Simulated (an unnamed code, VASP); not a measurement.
# Al3SiP2HO12: VASP beside the unnamed code, part 2 of 2

Aim: how closely do two programs agree when they are given the same cell, functional and k mesh?  The cell is taken from a series of runs on this material, whose earlier steps may have relaxed or scaled it; both programs get it as it stands.

VASP 6.6.1 and the unnamed code.

So far: Set-up; the unnamed code: relaxation, PBE with D3(BJ).

### Step 3. VASP: single point, PBE with D3(BJ)

Level of this step: PBE with D3(BJ); plane waves and PAW (P, Si, Al, H, O) (VASP).

The same cell, functional, mesh and smearing now go to VASP, with its own data sets and cutoff.

Lines of VASP's logs that name or quote its potential files are left out.

INCAR reads:

```
SYSTEM = Al3SiP2HO12
PREC = Accurate
ENCUT = 520
EDIFF = 1E-06
NELM = 120
ISMEAR = -1
SIGMA = 0.05
LREAL = Auto
ALGO = Normal
GGA = PE
IVDW = 12
NBANDS = 124
LORBIT = 11
LWAVE = .FALSE.
LCHARG = .FALSE.
ISIF = 2
LASPH = .TRUE.
GGA_COMPAT = .FALSE.
EFERMI = MIDGAP
```

POSCAR reads:

```
Al3SiP2HO12
1.0
    9.0551000000      0.0000000000      0.0000000000
    0.0000000000      9.0551000000      0.0000000000
    0.0000000000      0.0000000000      9.0551000000
P Si Al H O
4 2 6 2 24
Direct
    0.5007159501      0.9999800113      0.2514280350
    0.0021499486      0.7456370443      0.4978210069
    0.0045039812      0.2528929554      0.5018120175
    0.2476089717      0.5037289483      0.9993440161
    0.5020779450      0.0001770273      0.7451540016
    0.7527819682      0.5003899460      0.0066119645
    0.9989780345      0.4993750483      0.7484380073
    0.9964099789      0.5010850239      0.2485869841
    0.5011400205      0.7497040342      0.0048309792
    0.7508880079      0.9996639463      0.4973440382
    0.4981600424      0.2482530287      0.0046539519
    0.2527299533      0.0070410045      0.4979709777
    0.7809790063      0.5542859825      0.7826240461
    0.4640739473      0.2225030094      0.7722889863
    0.3475110159      0.3615819814      0.0084419830
    0.4904500226      0.1382940001      0.8425940078
    0.6575359742      0.3629789842      0.9930490000
    0.5116680103      0.1378190191      0.1591580435
    0.3401940343      0.6380279621      0.9964900443
    0.4898769754      0.8628529779      0.1572309527
    0.6588049828      0.6423720334      0.0088109463
    0.5086190103      0.8640230367      0.8397659882
    0.1386540182      0.8407149562      0.4871749622
    0.3618270367      0.9921779991      0.6538539608
    0.1383519784      0.1539350200      0.5089369527
    0.3601440072      0.0081260284      0.3466160506
    0.8588089585      0.8350469901      0.5037769876
    0.6402650440      0.9916049519      0.3466170445
    0.8606769666      0.1579640203      0.4901780212
    0.6390399885      0.0089230378      0.6536240351
    0.8424899780      0.4907190423      0.1372669545
    0.9923410012      0.6608069486      0.3644760411
    0.1542299919      0.5071379664      0.1394999503
    0.0030339809      0.3459969520      0.3600799549
    0.8370789942      0.5046940398      0.8607489702
    0.9984759970      0.3404270522      0.6334040485
    0.1582769931      0.4974340427      0.8570269793
    0.0015479674      0.6664770130      0.6462940222
```

KPOINTS reads:

```
Automatic mesh
0
Gamma
1 1 1
0 0 0
```

The projector-augmented-wave data sets are P, Si, Al, H and O (PBE family, release 64).

Started as:

```sh
$ mpirun -np 4 vasp_gam
```

Numbers of over 12 decimals in the logs are rounded to 6 here.

Output:

```text
[banner, memory and clock lines left out]
running    4 mpi-ranks, on    1 nodes
[...]
LDA part: xc-table for (Slater+PW92), standard interpolation
 POSCAR, INCAR and KPOINTS ok, starting setup
[...]
entering main loop
       N       E                     dE             d eps       ncg     rms          rms(c)
DAV:   1     0.222972353782E+04    0.22297E+04   -0.10255E+05   264   0.144E+03
DAV:   2    -0.793663841067E+01   -0.22377E+04   -0.21368E+04   368   0.348E+02
DAV:   3    -0.310888892442E+03   -0.30295E+03   -0.30138E+03   304   0.143E+02
DAV:   4    -0.318366166674E+03   -0.74773E+01   -0.74551E+01   304   0.246E+01
[...]
DAV:  20    -0.272073566296E+03   -0.64206E-05   -0.83555E-07   184   0.261E-03    0.126E-03
DAV:  21    -0.272073571365E+03   -0.50689E-05   -0.55688E-07   176   0.168E-03    0.937E-04
DAV:  22    -0.272073572349E+03   -0.98437E-06   -0.15214E-07   184   0.876E-04
   1 F= -.27534528E+03 E0= -.27534528E+03  d E =-.134803E-14
```

Parts of OUTCAR (step 3):

```text
 Edisp (eV)   -3.27171

  Total      27.26206    27.36439    45.64524    -1.64052     8.66629     0.54005
  in kB      58.82873    59.04956    98.49776    -3.54007    18.70097     1.16537
  external pressure =       72.13 kB  Pullay stress =        0.00 kB

 POSITION                                       TOTAL-FORCE (eV/Angst)
 -----------------------------------------------------------------------------------
      4.53403      9.05492      2.27671        -0.018863     -0.758612      1.493212
      0.01947      6.75182      4.50782        -0.741897      4.580614      2.626593
      0.04078      2.28997      4.54396        -2.275027     -3.906169     -5.372452
      2.24212      4.56132      9.04916         0.722048     -2.045272      1.156408
      4.54637      0.00160      6.74744        -0.427304     -4.749139     -2.104412
      6.81652      4.53108      0.05987        -6.836931      0.961407      1.138055
      9.04585      4.52189      6.77718         2.378012      0.081951     -0.962866
      9.02259      4.53737      2.25098        -0.436716      0.378648      0.213753
      4.53787      6.78865      0.04374         0.590184      0.634809     -2.170935
      6.79937      9.05206      4.50350         0.563660     -0.552387      1.621439
      4.51089      2.24796      0.04214         2.206356      1.520645      1.779823
      2.28850      0.06376      4.50918        -0.203106     -2.401251      1.571400
      7.07184      5.01912      7.08674        -0.893367      0.376051      0.286794
      4.20224      2.01479      6.99315         0.242906     -1.082891      0.642117
[...]
-----------------------------------------------------------------------------------
    total drift:                                0.002518      0.016478     -0.007265

  FREE ENERGIE OF THE ION-ELECTRON SYSTEM (eV)
  ---------------------------------------------------
  free  energy   TOTEN  =      -275.3452773987 eV

  energy  without entropy=     -275.3452773987  energy(sigma->0) =     -275.34527740

[... 3 further parts left out ...]
[key lines of the parts left out:]
E-fermi :   0.8928
```

The run ends at a pressure of 7.21 GPa, with forces up to 10 eV/Å.

### Step 4. Side by side

Known differences besides the PAW data sets themselves: the cutoff is 420 eV in the unnamed code and 520 eV in VASP (PREC = Accurate, projectors in real space). Total energies have different zeros and are not compared.

Forces on 10 of the 38 atoms, picked by the larger force of the two programs (eV/Å; atoms numbered as in POSCAR):

| atom | unnamed code x, y, z | VASP x, y, z |
| --- | --- | --- |
| P3 | -2.317, -4.038, -5.599 | -2.275, -3.906, -5.372 |
| Si6 | -6.940, 0.984, 1.043 | -6.837, 0.961, 1.138 |
| O16 | -1.179, 7.685, 2.362 | -1.174, 7.696, 2.423 |
| O17 | -3.934, -5.017, -0.937 | -4.003, -5.088, -0.953 |
| O22 | 0.078, -4.851, 5.289 | 0.081, -4.920, 5.371 |
| O30 | 5.211, 1.133, -3.605 | 5.267, 1.148, -3.658 |
| O31 | 6.736, -0.386, 7.456 | 6.755, -0.379, 7.425 |
| O32 | -0.048, -4.763, -4.911 | -0.020, -4.628, -4.605 |
| O35 | 4.352, 0.748, -7.716 | 4.416, 0.738, -7.711 |
| O36 | -0.358, 4.556, 5.868 | -0.343, 4.395, 5.555 |

The forces differ by 77 meV/Å r.m.s., which is 3.0 % of the r.m.s. force of 2.57 eV/Å (both taken over all components).

### Step 5. Outcome

```
r.m.s. force difference (single point, PBE with D3(BJ)) : 3.0 % of the r.m.s. force
```

**Reading.** The r.m.s. force difference is 3.0 % of the r.m.s. force (single point, PBE with D3(BJ)), at about the 3 % picked in this series as the mark of a large difference. 1 further run on this material is not shown. How closely two codes agree says nothing of how well the functional describes the real material.

[Lines on the potential files, build, host, timing and source positions are cut from VASP's logs without a mark.]

[Logs are printed without paths, hosts, clocks, repeated set-up lines and the standing remarks that a program may print on its own settings, such as how far it seeks lower states.]

[Hosts, paths, dates, database ids (printed as entryN), source tags and the programs' standing remarks are cut or masked in the printed files.]
